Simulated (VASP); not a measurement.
Write the native input for VASP 6.6.1 that does the following.

```
Task                   : single point
Functional             : r2SCAN
Potentials or basis    : VASP PAW PBE potentials, release 64 (Ta_pv, Ru_pv)
Cutoff                 : 520 eV
k mesh                 : 10 × 10 × 10
Occupations            : fermi-dirac, width 0.1 eV
Spin                   : no spin polarisation
Dipole correction      : no
Further INCAR settings : ALGO = Normal; EDIFF = 1e-07; NBANDS = 20
```

Crystal: TaRu.

```
CELL_PARAMETERS angstrom
3.04094 0.00000 0.00000
0.00000 3.04094 0.00000
0.00000 0.00000 3.40193
ATOMIC_POSITIONS crystal
Ta 0.50000 0.50000 0.50000
Ru 0.00000 0.00000 0.00000
```

The input as run:

POSCAR

```
TaRu
1.0
    3.0409354266      0.0000000000      0.0000000000
    0.0000000000      3.0409354266      0.0000000000
    0.0000000000      0.0000000000      3.4019297767
Ta Ru
1 1
Direct
    0.5000000000      0.5000000000      0.5000000000
    0.0000000000      0.0000000000      0.0000000000
```

INCAR.step1

```
SYSTEM = TaRu
PREC     = Accurate       ! precision mode
ENCUT    = 520            ! plane-wave cutoff, eV
ISMEAR   = -1             ! smearing method
SIGMA    = 0.1            ! smearing width, eV
LREAL    = .False.        ! projectors in reciprocal space
LASPH    = .True.         ! aspherical terms in the spheres
NELM     = 100            ! most SCF steps
NBANDS   = 20             ! bands
GGA      = PE             ! functional
ALGO     = Normal         ! electronic algorithm
EDIFF    = 1E-4           ! SCF threshold, eV
LWAVE    = .True.         ! write WAVECAR
LCHARG   = .False.        ! write CHGCAR
```

INCAR.step2

```
SYSTEM = TaRu
PREC     = Accurate       ! precision mode
ENCUT    = 520            ! plane-wave cutoff, eV
EDIFF    = 1E-7           ! SCF threshold, eV
ISMEAR   = -1             ! smearing method
SIGMA    = 0.1            ! smearing width, eV
LREAL    = .False.        ! projectors in reciprocal space
LASPH    = .True.         ! aspherical terms in the spheres
NELM     = 100            ! most SCF steps
ALGO     = Normal         ! electronic algorithm
ISIF     = 2              ! what is computed and relaxed
LWAVE    = .False.        ! write WAVECAR
LCHARG   = .False.        ! write CHGCAR
METAGGA  = R2SCAN         ! meta-GGA
LMIXTAU  = .True.       
NBANDS   = 20             ! bands
ISTART   = 1
```

KPOINTS

```
regular mesh
0
Gamma
  10 10 10
  0 0 0
```

Potentials or basis: VASP PAW PBE potentials, release 64 (Ta_pv, Ru_pv).

Launch:

```sh
$ cat potpaw_PBE.64/Ta_pv/POTCAR potpaw_PBE.64/Ru_pv/POTCAR > POTCAR
$ cp INCAR.step1 INCAR
$ mpirun -np 1 vasp_std > vasp.out
$ cp INCAR.step2 INCAR
$ mpirun -np 1 vasp_std > vasp.out
```

It gave:

The pressure is 1.1 GPa.

Caveat: the PAW data sets were made with another functional, which shifts forces and pressure a little.

It took 110 s on 1 thread of AMD EPYC 9R45 96-Core Processor (Zen 5) (shared host), peak memory 0.18 GiB.
